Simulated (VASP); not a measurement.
# KCl (Sylvite): pressure against volume scale, fitted and tested on a withheld row

System: KCl (Sylvite), 1 K and 1 Cl in the cell, space group Fm-3m. From the study “KCl (Sylvite): heat capacity and expansion from phonons”.

Method: PBEsol; plane waves and PAW (K_sv, Cl) (VASP 6.6.1). Settings shared by all rows: PAW datasets (K_sv, Cl), PAW release PBE 64, 9×9×9 k-mesh, ENCUT 400 eV, ISMEAR 0, SIGMA 0.05 eV. Phonon-phonon terms beyond the change with volume are left out, and the supercell is small, so the curves are least sure at high temperature.

The table, with one value held back:

```tsv
volume scale	pressure (GPa)
0.98	0.396
1	0.002
1.02	-0.347
1.04	?
1.06	-0.932
1.08	-1.175
```

**Question.** Choose a law, fit it, and give the withheld pressure (volume scale = 1.04).

**Law.** The bulk modulus is B = −dP/d ln V, and it changes with volume, so the pressure is fitted as a parabola in u = ln(V/1.04). In symbols, P = c0 + c1 u + c2 u², with pressure in GPa.

**Fit.** Least squares on 5 rows gives c0 = -0.65868, c1 = -15.2379 and c2 = 41.9896.

```tsv
volume scale	u	computed	fit	computed − fit
0.98	-0.059423	0.396	0.3951	0.0009
1	-0.039221	0.002	0.0036	-0.0016
1.02	-0.019418	-0.347	-0.3470	0.0000
1.06	0.019048	-0.932	-0.9337	0.0017
1.08	0.03774	-1.175	-1.1740	-0.0010
```

At V = 1.04, where u = 0, the slope gives B = −dP/d ln V = 15.2 GPa. The fit crosses zero pressure at u = -0.039, V = 1.

**Prediction.** At volume scale = 1.04, u = 0, so the law predicts -0.6587 GPa. The computed value is -0.657 GPa, 0.0017 above the prediction (0.3 % of it). The row lies between fitted rows, so this is an interpolation. The miss is 1.4 times the rms residual of the fit, 0.0012.

Measured cost of this study's runs, whether or not they are used above (VASP, cell relaxation, PBEsol, KCl, 2 atoms, k-mesh 9×9×9, cutoff 400 eV): 6 runs, 3.2 to 4.2 s each, on 12 MPI ranks of Intel Xeon 6975P-C (Granite Rapids), shared host.

[Lines on the potential files, build, host, timing and source positions are cut from VASP's logs without a mark.]

[Logs are printed without paths, hosts, clocks, repeated set-up lines and the standing remarks that a program may print on its own settings, such as how far it seeks lower states.]

[Hosts, paths, dates, database ids (printed as entryN), source tags and the programs' standing remarks are cut or masked in the printed files.]

[In band tables of VASP the shares of atoms and orbitals are scaled to a sum of 1 inside the atoms' spheres.]
